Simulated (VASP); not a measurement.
Input of a VASP 6.6.1 run:

The input INCAR:

```
SYSTEM = SmCu
PREC     = Accurate       ! precision mode
ENCUT    = 900            ! plane-wave cutoff, eV
EDIFF    = 1E-8           ! SCF threshold, eV
ISMEAR   = 1              ! smearing method
SIGMA    = 0.1            ! smearing width, eV
LREAL    = .FALSE.        ! projectors in reciprocal space
LASPH    = .TRUE.         ! aspherical terms in the spheres
NELM     = 100            ! most SCF steps
ALGO     = Normal         ! electronic algorithm
ISIF     = 2              ! what is computed and relaxed
LWAVE    = .FALSE.        ! write WAVECAR
LCHARG   = .FALSE.        ! write CHGCAR
ISPIN    = 2              ! spin polarisation
MAGMOM   = 5 0.6          ! initial moments
LORBIT   = 11             ! projections on sites
LMAXMIX  = 6              ! l up to which the mixer works
GGA      = PE             ! functional
ADDGRID  = .FALSE.
```

Contents of KPOINTS:

```
Automatic mesh
0
G
  18 18 18
  0 0 0
```

Contents of POSCAR:

```
SmCu
1.0
    3.5215754400      0.0000000000      0.0000000000
    0.0000000000      3.5215754400      0.0000000000
    0.0000000000      0.0000000000      3.5215754400
Sm Cu
1 1
Direct
    0.5000000000      0.5000000000      0.5000000000
    0.0000000000      0.0000000000      0.0000000000
```

Potentials or basis: VASP PAW PBE potentials, release 64 (Sm_3, Cu_pv), 4f in core.

Command:

```console
$ cat potpaw_PBE.64/Sm_3/POTCAR potpaw_PBE.64/Cu_pv/POTCAR > POTCAR
$ mpirun -np 1 vasp_std > vasp.out
```

Q: What does it give for the pressure?

A: 1.6 GPa.

Q: Estimate the band gap on the k mesh.

A: None (metal or under the smearing width).

Q: Predict the net moment.

A: 0.00 μB per cell.

Caveat: the magnetic or orbital state may not be the lowest; spin-orbit coupling is left out, which moves the levels of the heavy elements; the 4f electrons are frozen in the core as for a trivalent ion, so they carry no moment and show no levels. The state reached can hang on the start; a lower one may exist.

Run time: the PBE single point behind this (2 atoms in its input) took 7.9 min of wall time on one MPI rank of Intel Xeon 6975P-C (Granite Rapids). The host was shared, so the time is rough.
